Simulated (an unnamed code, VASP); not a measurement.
# TiNi in two plane-wave programs

Wanted: the spread between two codes on one cell, functional and k mesh. The cell comes out of the VASP series on this material, whose earlier steps may have relaxed, scaled or displaced it; both programs get it as it stands.

Program: the unnamed code. Level of theory: plane waves, with VASP 6.6.1 beside it; relaxation of cell and atoms at PBE. Results are calculated unless marked as measured.

## (1) The starting structure

Symmetry: P2_1/m, No. 11, monoclinic system. Conventional cell: a = 2.945 Å, b = 4.024 Å, c = 4.742 Å, α = 90.00°, β = 101.16°, γ = 90.00°. Ni has 7 Ti at 2.53 to 2.62 Å and 2 Ni at 2.57 Å nearest. Ti has 7 Ni at 2.53 to 2.62 Å nearest. Farther neighbours are not listed.

Structure file:

```cif
data_structure
_symmetry_space_group_name_H-M 'P2_1/m'
_symmetry_Int_Tables_number 11
_cell_length_a 2.9454
_cell_length_b 4.0238
_cell_length_c 4.7424
_cell_angle_alpha 90.000
_cell_angle_beta 101.165
_cell_angle_gamma 90.000
_cell_volume 55.14
loop_
_atom_site_label
_atom_site_type_symbol
_atom_site_symmetry_multiplicity
_atom_site_Wyckoff_symbol
_atom_site_fract_x
_atom_site_fract_y
_atom_site_fract_z
_atom_site_occupancy
Ni1 Ni 2 e 0.05977 0.75000 0.17211 1
Ti1 Ti 2 e 0.60493 0.25000 0.28290 1
```

## (2) VASP: relaxation of cell and atoms, PBE

The relaxed volume is the usual yardstick between codes: its relative difference is about their pressure difference at one cell divided by the bulk modulus.

Lines of VASP's logs that name or quote its potential files are left out.

The input, INCAR:

```
SYSTEM = TiNi
PREC = Accurate
ENCUT = 450
EDIFF = 1E-06
NELM = 100
ISMEAR = 1
SIGMA = 0.15
LREAL = .FALSE.
ALGO = Normal
GGA = PE
NBANDS = 33
ISPIN = 2
MAGMOM = 1 1 1 1
LASPH = .TRUE.
LMAXMIX = 4
LORBIT = 11
LWAVE = .FALSE.
LCHARG = .FALSE.
KPAR = 8
IBRION = 2
NSW = 50
ISIF = 3
EDIFFG = -0.006
```

The input, POSCAR:

```
TiNi
1.0
    2.9442788516      0.0000000000     -0.0822345113
    0.0000000000      4.0238185561      0.0000000000
   -0.7880290136      0.0000000000      4.6764792221
Ni Ti
2 2
Direct
    0.0597669924      0.7500000000      0.1721142362
    0.9402330076      0.2500000000      0.8278857638
    0.6049298110      0.2500000000      0.2828962498
    0.3950701890      0.7500000000      0.7171037502
```

The input, KPOINTS:

```
Automatic mesh
0
Gamma
12 10 8
0 0 0
```

PAW data sets: Ni and Ti_sv (PBE family, release 64).

Launch:

```sh
mpirun -np 8 vasp_std
```

Numbers of over 12 decimals in the logs are rounded to 6 here.

Log:

```text
[banner, memory and clock lines left out]
running    8 mpi-ranks, on    1 nodes
 distrk:  each k-point on    1 cores,    8 groups
 distr:  one band on    1 cores,    1 groups

 POSCAR found type information on POSCAR NiTi
 POSCAR found :  2 types and       4 ions
|                                                                             |
|           W    W    AA    RRRRR   N    N  II  N    N   GGGG   !!!           |
|           W    W   A  A   R    R  NN   N  II  NN   N  G    G  !!!           |
|           W    W  A    A  R    R  N N  N  II  N N  N  G       !!!           |
|           W WW W  AAAAAA  RRRRR   N  N N  II  N  N N  G  GGG   !            |
|           WW  WW  A    A  R   R   N   NN  II  N   NN  G    G                |
|           W    W  A    A  R    R  N    N  II  N    N   GGGG   !!!           |
|                                                                             |
|     For optimal performance we recommend to set                             |
|       NCORE = 2 up to number-of-cores-per-socket                            |
|     NCORE specifies how many cores store one orbital (NPAR=cpu/NCORE).      |
|     This setting can greatly improve the performance of VASP for DFT.       |
|     The default, NCORE=1 might be grossly inefficient on modern             |
|     multi-core architectures or massively parallel machines. Do your        |
|     Unfortunately you need to use the default for GW and RPA                |
|     calculations (for HF NCORE is supported but not extensively tested      |
|     yet).                                                                   |
|                                                                             |

 LDA part: xc-table for (Slater+PW92), standard interpolation
 POSCAR, INCAR and KPOINTS ok, starting setup
 FFT: planning ... GRIDC
 FFT: planning ... GRID_SOFT
 FFT: planning ... GRID
 WAVECAR not read
 entering main loop
       N       E                     dE             d eps       ncg     rms          rms(c)
DAV:   1     0.418499159943E+03    0.41850E+03   -0.19137E+04 39888   0.162E+03
DAV:   2     0.158348999844E+02   -0.40266E+03   -0.38840E+03 39947   0.425E+02
DAV:   3    -0.285164511147E+02   -0.44351E+02   -0.42904E+02 61321   0.137E+02
DAV:   4    -0.321877497004E+02   -0.36713E+01   -0.36287E+01 54280   0.327E+01
DAV:   5    -0.323539315603E+02   -0.16618E+00   -0.16614E+00 52315   0.601E+00    0.212E+01
DAV:   6    -0.295615886608E+02    0.27923E+01   -0.28354E+01 46586   0.614E+01    0.119E+01
DAV:   7    -0.317749661963E+02   -0.22134E+01   -0.23694E+01 55780   0.517E+01    0.258E+01
DAV:   8    -0.282041092492E+02    0.35709E+01   -0.10624E+01 53186   0.396E+01    0.275E+00
DAV:   9    -0.282075420787E+02   -0.34328E-02   -0.51129E-01 55259   0.707E+00    0.186E+00
DAV:  10    -0.282158339534E+02   -0.82919E-02   -0.71974E-02 47419   0.180E+00    0.146E+00
DAV:  11    -0.282108451206E+02    0.49888E-02   -0.19716E-02 58493   0.167E+00    0.481E-01
DAV:  12    -0.282096764290E+02    0.11687E-02   -0.20080E-03 49133   0.394E-01    0.311E-01
DAV:  13    -0.282088280992E+02    0.84833E-03   -0.12966E-03 51882   0.324E-01    0.122E-01
DAV:  14    -0.282086741476E+02    0.15395E-03   -0.24303E-04 55065   0.133E-01    0.456E-02
DAV:  15    -0.282086579877E+02    0.16160E-04   -0.32289E-05 49854   0.447E-02    0.183E-02
DAV:  16    -0.282086559253E+02    0.20624E-05   -0.43217E-06 39818   0.169E-02    0.693E-03
DAV:  17    -0.282086555858E+02    0.33952E-06   -0.50805E-07 20914   0.662E-03
   1 F= -.28208656E+02 E0= -.28209915E+02  d E =-.282087E+02  mag=    -0.0000
[... from here on, the cycles between the ionic steps are left out ...]
   2 F= -.28208719E+02 E0= -.28209968E+02  d E =-.636345E-04  mag=    -0.0000
  11 F= -.28209035E+02 E0= -.28210229E+02  d E =-.117230E-03  mag=     0.0000
  12 F= -.28209044E+02 E0= -.28210240E+02  d E =-.126336E-03  mag=     0.0000
  13 F= -.28209079E+02 E0= -.28210279E+02  d E =-.352371E-04  mag=     0.0000
  14 F= -.28209145E+02 E0= -.28210355E+02  d E =-.100471E-03  mag=    -0.0000
  15 F= -.28209193E+02 E0= -.28210426E+02  d E =-.149287E-03  mag=     0.0000
  16 F= -.28209180E+02 E0= -.28210412E+02  d E =0.135199E-04  mag=     0.0000
  17 F= -.28209192E+02 E0= -.28210424E+02  d E =0.122921E-05  mag=     0.0000
  18 F= -.28209195E+02 E0= -.28210427E+02  d E =-.174355E-05  mag=     0.0000
  19 F= -.28209195E+02 E0= -.28210427E+02  d E =-.151256E-05  mag=    -0.0000
  20 F= -.28209195E+02 E0= -.28210426E+02  d E =-.115025E-05  mag=     0.0000
  21 F= -.28209205E+02 E0= -.28210436E+02  d E =-.102396E-04  mag=    -0.0000
 trial-energy change:   -0.000010  1 .order   -0.000010   -0.000012   -0.000007
 step:   1.7432(harm=  1.7432)  dis= 0.00078  next Energy=   -28.209210 (dE=-0.152E-04)
 bond charge predicted
       N       E                     dE             d eps       ncg     rms          rms(c)
DAV:   1    -0.282091758984E+02    0.28614E-04   -0.41922E-03 49777   0.900E-01    0.410E-02
DAV:   2    -0.282092160187E+02   -0.40120E-04   -0.63043E-04 39804   0.207E-01    0.242E-02
DAV:   3    -0.282092162129E+02   -0.19421E-06   -0.47869E-05 55690   0.885E-02    0.341E-02
DAV:   4    -0.282092062498E+02    0.99631E-05   -0.33467E-05 50308   0.746E-02    0.559E-03
DAV:   5    -0.282092059700E+02    0.27981E-06   -0.15392E-06 22137   0.146E-02
  22 F= -.28209206E+02 E0= -.28210437E+02  d E =-.114598E-04  mag=    -0.0000
 curvature:  -1.38 expect dE=-0.331E-05 dE for cont linesearch -0.839E-06
 trial: gam= 0.00000 g(F)=  0.156E-05 g(S)=  0.843E-06 ort =-0.410E-05 (trialstep = 0.913E+00)
 search vector abs. value=  0.240E-05
 reached required accuracy - stopping structural energy minimisation
```

Parts of OUTCAR (step 2):

```text
ion  position               nearest neighbor table
   1  0.060  0.750  0.172-   3 2.53   3 2.53   4 2.54   3 2.56   3 2.56   2 2.57   2 2.57   4 2.58
                             4 2.62
   2  0.940  0.250  0.828-   4 2.53   4 2.53   3 2.54   4 2.56   4 2.56   1 2.57   1 2.57   3 2.58
                             3 2.62
   3  0.605  0.250  0.283-   1 2.53   1 2.53   2 2.54   1 2.56   1 2.56   2 2.58   2 2.62
   4  0.395  0.750  0.717-   2 2.53   2 2.53   1 2.54   2 2.56   2 2.56   1 2.58   1 2.62

  LATTYP: Found a simple monoclinic cell.
 ALAT       =     2.9454270439
 B/A-ratio  =     1.3661239936
 C/A-ratio  =     1.6100923247
 COS(beta)  =    -0.1936328464

 Subroutine GETGRP returns: Found  4 space group operations
 (whereof  2 operations were pure point group operations)

The static configuration has the point symmetry S_2 .
 The point group associated with its full space group is C_2h.

 Found    300 irreducible k-points:

   k-points           NKPTS =    300   k-points in BZ     NKDIM =    300   number of bands    NBANDS=     33

   dimension x,y,z NGX =    20 NGY =   28 NGZ =   36
   dimension x,y,z NGXF=    40 NGYF=   56 NGZF=   72

   ENCUT  =  450.0 eV  33.07 Ry    5.75 a.u.   5.09  6.96  8.20*2*pi/ulx,y,z

   NELECT =      44.0000    total number of electrons

 k-points in reciprocal lattice and weights: Automatic mesh
   0.00000000  0.00000000  0.00000000       0.001
   0.08333333  0.00000000  0.00000000       0.002
   0.16666667  0.00000000  0.00000000       0.002
   0.25000000  0.00000000  0.00000000       0.002
   0.33333333  0.00000000  0.00000000       0.002
   0.41666667  0.00000000 -0.00000000       0.002
   0.50000000  0.00000000  0.00000000       0.001
   0.00000000  0.10000000  0.00000000       0.002
   0.08333333  0.10000000  0.00000000       0.004
[...]
0.41666667  0.50000000  0.50000000       0.002
   0.50000000  0.50000000  0.50000000       0.001

 average (electrostatic) potential at core
       1 -82.6067       2 -82.6067       3 -72.0617       4 -72.0617

 E-fermi :   9.0998

 spin component 1
 k-point     1 :       0.0000    0.0000    0.0000
  band No.  band energies     occupation
    ...
     17       7.0636      1.00000
     18       7.4293      1.00000
     19       7.4896      1.00000
     20       7.5269      1.00000
     21       8.6271      1.00004
     22       9.3276     -0.02682
     23       9.5379     -0.00014
     24       9.6168     -0.00001
     25      10.7166     -0.00000
     26      10.8640     -0.00000
    ...

 k-point     2 :       0.0833    0.0000    0.0000
  band No.  band energies     occupation
    ...
     17       7.0435      1.00000
     18       7.3834      1.00000
     19       7.5072      1.00000
     20       7.5170      1.00000
     21       8.5640      1.00000
     22       9.3374     -0.02382
     23       9.5145     -0.00033
     24       9.6850     -0.00000
     25      10.1643     -0.00000
     26      10.8118     -0.00000
    ...

 k-point     3 :       0.1667    0.0000    0.0000
  band No.  band energies     occupation
    ...
     17       6.9905      1.00000
     18       7.2939      1.00000
     19       7.4461      1.00000
     20       7.6031      1.00000
     21       8.4293      1.00000
     22       9.1824      0.10322
     23       9.3596     -0.01719
     24       9.7499     -0.00000
     25       9.9263     -0.00000
     26      10.7217     -0.00000
    ...

 k-point     4 :       0.2500    0.0000    0.0000
  band No.  band energies     occupation
    ...
     18       7.2685      1.00000
     19       7.3457      1.00000
     20       7.7519      1.00000
     21       8.3205      1.00000
     22       8.5801      1.00001
     23       9.3629     -0.01625
     24       9.7227     -0.00000
     25      10.3272     -0.00000
     26      10.5854     -0.00000
     27      10.6595     -0.00000
    ...

 k-point     5 :       0.3333    0.0000    0.0000
  band No.  band energies     occupation
    ...
     18       7.2279      1.00000
     19       7.3879      1.00000
     20       7.9108      1.00000
     21       8.1077      1.00000
     22       8.3197      1.00000
     23       9.2585     -0.03015
     24       9.7022     -0.00000
     25      10.4795     -0.00000
     26      10.5137     -0.00000
     27      10.7712     -0.00000
    ...

 k-point     6 :       0.4167    0.0000   -0.0000
  band No.  band energies     occupation
    ...
     19       7.6551      1.00000
     20       7.8282      1.00000
     21       7.9815      1.00000
     22       8.4806      1.00000
     23       8.9989      0.95002
     24       9.6615     -0.00000
     25      10.3451     -0.00000
     26      10.4936     -0.00000
     27      10.5819     -0.00000
     28      11.6261     -0.00000
    ...

  Total       -0.0031474     -0.0065404     -0.0008222      0.0000000      0.0000000      0.0028729
  in kB       -0.0913300     -0.1897837     -0.0238592      0.0000000      0.0000000      0.0833653
  external PRESSURE =      -0.1016577 kB  Pullay stress =       0.0000000 kB

  energy-cutoff  :      450.00
  volume of cell :       55.21
      direct lattice vectors                 reciprocal lattice vectors
     2.945817114  0.000000000 -0.109693379     0.341716216  0.000000000  0.060472894
     0.000000000  4.016075681  0.000000000     0.000000000  0.248999292  0.000000000
    -0.831403706  0.000000000  4.698040846     0.007978646  0.000000000  0.214266651

 POSITION                                       TOTAL-FORCE (eV/Angst)
 -----------------------------------------------------------------------------------
      0.04587      3.01206      0.79887         0.000410     -0.000000     -0.001449
      2.06854      1.00402      3.78948        -0.000410      0.000000      0.001449
      1.56636      1.00402      1.26564        -0.000058     -0.000000     -0.003723
      0.54805      3.01206      3.32271         0.000058      0.000000      0.003723
 -----------------------------------------------------------------------------------
    total drift:                               -0.000000      0.000000      0.000000

  FREE ENERGIE OF THE ION-ELECTRON SYSTEM (eV)
  ---------------------------------------------------
  free  energy   TOTEN  =       -28.2092059700 eV

  energy  without entropy=      -28.2128980568  energy(sigma->0) =      -28.21043667

 reached required accuracy - stopping structural energy minimisation

 total charge
# of ion       s       p       d       tot
------------------------------------------
    1        0.591   0.512   8.307   9.410
    2        0.591   0.512   8.307   9.410
    3        2.232   6.153   1.846  10.231
    4        2.232   6.153   1.846  10.231
--------------------------------------------------
tot          5.647  13.329  20.306  39.281

 magnetization (x)
# of ion       s       p       d       tot
------------------------------------------
    1        0.000  -0.000  -0.000  -0.000
    2        0.000  -0.000  -0.000  -0.000
    3        0.000  -0.000   0.000   0.000
    4        0.000  -0.000   0.000   0.000
--------------------------------------------------
tot          0.000  -0.000  -0.000  -0.000

[... 2 further parts left out ...]
```

CONTCAR:

```
TiNi
   1.00000000000000
     2.9458171141644525    0.0000000000000000   -0.1096933788983148
     0.0000000000000000    4.0160756809694860    0.0000000000000000
    -0.8314037061868994    0.0000000000000000    4.6980408458275749
  Ni              Ti
     2     2
Direct
     0.0639851919607629    0.7500000000000000    0.1715364569944662
     0.9360148080392373    0.2500000000000000    0.8284635430055338
     0.6117872120024026    0.2500000000000000    0.2836820010616244
     0.3882127879975975    0.7500000000000000    0.7163179989383758
```

The moments of the start collapse, so the state is non-magnetic; other starts or orders were not tried.

(Continued in part 2 of 2.)

[Lines on the potential files, build, host, timing and source positions are cut from VASP's logs without a mark.]

[Logs are printed without paths, hosts, clocks, repeated set-up lines and the standing remarks that a program may print on its own settings, such as how far it seeks lower states.]

[Hosts, paths, dates, database ids (printed as entryN), source tags and the programs' standing remarks are cut or masked in the printed files.]
